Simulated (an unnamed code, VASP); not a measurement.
**TaC: VASP beside the unnamed code**

Wanted: the spread between two codes on one cell, functional and k mesh. The cell is taken from a series of runs on this material, whose earlier steps may have relaxed, scaled, displaced or heated it; both programs get it as it stands.

Main program and level: unnamed code; plane waves, with VASP 6.6.1 beside it; PBEsol.

## Step 1: The starting structure

It takes space group Immm (No. 71, orthorhombic). Conventional cell: a = 3.104 Å, b = 3.233 Å, c = 4.428 Å, α = 90.00°, β = 90.00°, γ = 90.00°. C has 6 Ta at 2.21 to 2.24 Å nearest. Nearest to Ta lie 6 C at 2.21 to 2.24 Å. Farther neighbours are not listed.

## Step 2: unnamed code: zone-centre phonons, PBEsol

The unnamed code runs on its PAW soft_1 files.

Second derivatives magnify differences that forces hide, and they need a tight electronic threshold.

Contents of input.yaml:

```yaml
crystal:
  lattice:
    - [0.0458161088, 2.2405381478, 2.2140566088]
    - [2.2405381478, 0.0458161088, 2.2140566088]
    - [2.2863542566, 2.2863542566, 0.0]
  atoms:
    - { symbol: C, position: [0.5, 0.5, 0.5] }
    - { symbol: Ta, position: [0.0, 0.0, 0.0] }
kpoints:
  mp_grid: { grid: [16, 16, 16] }
hamiltonian:
  xc: pbesol
  pseudopotentials: { kind: paw, paw: { folder: soft_1 }, xc_functional: pbe }
scf:
  occupations: { method: methfessel_paxton, width: 0.2 }
output:
  eigenvalues: true
phonons:
  method: dfpt
```

Run with:

```bash
> dft run input.yaml --threads 4 --pin off --max-ram 10240MiB --backend cpu --events-out ev --progress --plain --runs-dir out
```

Numbers of over 12 decimals in the logs are rounded to 6 here.

What it wrote:

```text
zone centre: on kpoints.mp_grid the ground state, and the responses unless they are solved on pairs of k-points, stand on 1098 of the mesh's 4096 k-points, reduced under 4 symmetry operations, with k and −k counted as one. Each operation leaves every solved displacement unchanged or reverses it
Engine: dft, x86_64-unknown-linux-gnu
Pseudopotentials: kind: paw
Pseudopotential: C, paw, valence charge 4, recommended cutoff 420 eV (normal), soft_1/C.paw
Pseudopotential: Ta, paw, valence charge 13, recommended cutoff 420 eV (normal), soft_1/Ta.paw
Functional definition: PBEsol
  exchange = pbesol_x
  correlation = pbesol_c
Crystal: 2 atoms, lattice volume = 22.220 Å³
Basis set: ecut = 420 eV, 427 PW (Γ), exchange–correlation on 48×48×48 points (8 copies of the dense FFT grid, shifted against one another)
Bands: 13, of which v1, the nominal top of the filled ones, is band 9 counted from 1 (8 counted from 0)
Symmetry: 8 space group operations
k-points: 1098 of 4096 (irreducible under 4 space group operations)
Non-local potential: C, projectors of the file, l = 0: 2, l = 1: 2, l = 2: 1
Non-local potential: Ta, projectors of the file, l = 0: 3, l = 1: 2, l = 2: 2, l = 3: 1
PAW form: soft (Blöchl's): semilocal exchange-correlation on the pseudo side does not see the compensation charge
PAW frozen core: C, regenerated for the run's functional, and the local potential with it (the file was generated under x = pbe(κ = 0.804, μ = 0.219515), c = pbe(β = 0.066725))
PAW frozen core: Ta, regenerated for the run's functional, and the local potential with it (the file was generated under x = pbe(κ = 0.804, μ = 0.219515), c = pbe(β = 0.066725))
PAW one-centre angular grid: C, 110 points (default); XC on 64 Gauss nodes
PAW one-centre angular grid: Ta, 590 points (default); XC on 64 Gauss nodes
Initial density: superposition of atomic densities (chi_scale 0.1, normalization cell, long waves kept (reshape's long-wave potential 0.00 eV rms))
Initial wavefunctions: pseudopotential atomic-orbital guess
Functional: x = pbesol(κ = 0.804, μ = 0.123457), c = pbesol(β = 0.046)
SCF iter   1: F=—  HF=-10056.261803 eV  |F-HF|=—  |Δ(HF+E_count)|=         —  Δρ=1.01e-1  dr2=3.25e0  ethr=3.10e-3  ⟨swp⟩=5.0  Hψ=154344  notcnv=0
automatic band count: the SCF goes on with 17 bands, as 13 were too few: they end inside the smearing window of the response
preconditioner: auto → none  [metal: Δε(μ)=0.005 eV  Ē_g=15.131 eV  σ=0.200 eV  W_gap=0.02  n_scr=8 (ndim 8)  ℏωp=23.6 eV  f_vac=0.000  D(μ)=0.61/eV (n_scr^D=0)  sad-step TF]
SCF iter   2: F=—  HF=-10055.914216 eV  |F-HF|=—  |Δ(HF+E_count)|=   3.48e-1  S|Δr|=    0.00e0  Δρ=7.66e-2  dr2=1.87e0  ethr=3.10e-3  ⟨swp⟩=1.2  Hψ=27650  notcnv=0  defer=205
SCF iter   3: F=—  HF=-10055.462632 eV  |F-HF|=—  |Δ(HF+E_count)|=   4.52e-1  S|Δr|=    0.00e0  Δρ=2.00e-2  dr2=1.24e-1  ethr=3.10e-3  ⟨swp⟩=2.0  Hψ=25822  notcnv=0  defer=205
SCF iter   4: F=—  HF=-10055.430794 eV  |F-HF|=—  |Δ(HF+E_count)|=   3.18e-2  S|Δr|=    0.00e0  Δρ=7.35e-4  dr2=7.07e-5  ethr=7.31e-4  ⟨swp⟩=1.1  Hψ=26836  notcnv=0  defer=2812
SCF iter   5: F=—  HF=-10055.430821 eV  |F-HF|=—  |Δ(HF+E_count)|=   2.76e-5  S|Δr|=    0.00e0  Δρ=9.34e-5  dr2=6.50e-7  ethr=4.16e-7  ⟨swp⟩=2.1  Hψ=21950  notcnv=0  defer=2874
SCF iter   6: F=—  HF=-10055.430822 eV  |F-HF|=—  |Δ(HF+E_count)|=   2.77e-7  S|Δr|=    0.00e0  Δρ=1.53e-5  dr2=2.31e-8  ethr=3.82e-9  ⟨swp⟩=2.2  Hψ=24280  notcnv=0  defer=3024
SCF iter   7: F=—  HF=-10055.430822 eV  |F-HF|=—  |Δ(HF+E_count)|=  9.73e-10  S|Δr|=    0.00e0  Δρ=2.72e-6  dr2=1.13e-9  ethr=1.36e-10  ⟨swp⟩=2.5  Hψ=25109  notcnv=0  defer=3024
SCF iter   8: F=-10055.430822 eV  HF=-10055.430822 eV  |F-HF|=1.82e-12  |Δ(HF+E_count)|=  2.00e-11  S|Δr|=    0.00e0  Δρ=2.35e-7  dr2=6.02e-12  ethr=1.00e-12  ⟨swp⟩=9.6  Hψ=97998  notcnv=0
SCF 1 converged in 8 iterations: F = -10055.430822 eV  dr2 = 6.02e-12
  greatest PAW one-centre occupation: 0.999 electrons in one spin orbital (limit 2), on the Ta atom at site 1 (counted from 0), in its partial waves of l = 0
DFPT response loops at Γ: preconditioner auto → Kerker (q_TF=auto, 2.609 Å⁻¹) (partly filled bands, converged f_vac=0.000); β = 1.00, the filter's whole step (`scf.mixing.beta` (0.50) is not read by the response loops under this deck's `scf.mixing.preconditioner`; to damp them name `kerker` or `kerker_dos`, under which they read `scf.mixing.beta`, and type it under 1.00, their step now; both keys bind the ground state too); Broyden in place of MSR1
SCF converged after 8 iterations
Stability not checked: this state was not tested for a lower state beside it, because cold or Methfessel-Paxton smearing, or corrected tetrahedra, fill the levels in a way that the test cannot read (fill_not_monotonic; see scf.lower_state_search)
Free energy (F): -10055.430822 eV
Harris-Foulkes:  -10055.430822 eV  (|F-HF|=1.82e-12)
Internal energy: -10055.432639 eV  (E = F + TS)
E sigma→0 (E₀):  -10055.431276 eV
Entropy (-TS):   0.001818 eV (0.909 meV/atom)
Fermi energy:    19.628766 eV
Step filling:    the computed levels leave a gap of 0.0039 eV = 0.0 smearing widths at the electron count; against every level under it full and every level over it empty, smearing changes F+E_penalty+E_count by +0.819 meV and its σ→0 estimate by +0.364 meV
--- Per-component energies (eV) ---
  E_band       = -69.720101
  E_kinetic    = 479.498024
  E_local      = -551.124164  (includes V_loc(G=0)·N_el)
  E_nonlocal   = 14.909272
  E_hartree    = 196.222761
  E_xc         = -366.633917
  E_vxc        = -292.756696  (∫ρ·V_xc dr)
  E_paw        = -8277.331839  (= ΣΔE_a)
  E_vpaw       = -112.692168  (= ΣTr[D̂ρ^β])
  E_aug_tail   = 0.000124  (compensation charges beyond the density's cutoff)
  E_ewald      = -1551.207715
  E_core_change = 0.234813  (= ΣΔE_core)
  E_smearing   = 0.001818  (= −TS)
  E_closure    = 0.000000  (closes the sum)
  Σ components = -10055.430822   (vs F -10055.430822, Δ=0.00e0)
--- Band table (eV; the first three rows and the last of 1098) ---
  k-point 0: bands = [... 5 lower, 17.9685, 18.3538, 18.5738, 19.0186, 19.2230, 19.3329, 20.2404, 20.3893, ... 4 higher]
  k-point 1: bands = [... 5 lower, 17.5010, 17.9640, 18.2624, 18.8536, 19.0096, 19.4607, 21.0888, 21.1754, ... 4 higher]
  k-point 2: bands = [... 5 lower, 16.5163, 17.1412, 17.3875, 18.9574, 19.2133, 19.9182, 22.3901, 22.4912, ... 4 higher]
  k-point 1097: bands = [... 5 lower, 15.0829, 15.1476, 17.6235, 18.1000, 22.2783, 23.7260, 23.7488, 26.5338, ... 4 higher]
--- Phonons (Γ-DFPT): 4 representative perturbations + reference, on 1098 of 4096 k-points (Σ response iterations 12) ---
  k mesh reduced under 4 symmetry operations, with k and −k counted as one. Each operation leaves every solved displacement unchanged or reverses it
  ASR residual: 1.222e-4 → 0.000e0 eV/Å²; symmetrization residual: 4.696e-7 eV/Å²
  ASR residual per site (eV/Å²): 1.22e-4 6.79e-5
  Γ frequencies (cm⁻¹): 0.00 0.00 0.00 523.22 537.86 576.25
  non-analytic LO–TO correction: not included (Born effective charges unavailable; polar crystals: no LO–TO splitting at Γ)
```

Wall time 91 s (4 threads of Intel Xeon at 2.50GHz (Skylake/Cascade Lake), shared host); peak memory 1.2 GiB.

The column dr2 measures how far the density is from self-consistency, as an energy; F and HF (Harris–Foulkes) agree once it is small.

[end of part 1 of 2]

[Lines on the potential files, build, host, timing and source positions are cut from VASP's logs without a mark.]

[Logs are printed without paths, hosts, clocks, repeated set-up lines and the standing remarks that a program may print on its own settings, such as how far it seeks lower states.]

[Hosts, paths, dates, database ids (printed as entryN), source tags and the programs' standing remarks are cut or masked in the printed files.]

[VASP runs that did not converge can be left out without a line of their own.]
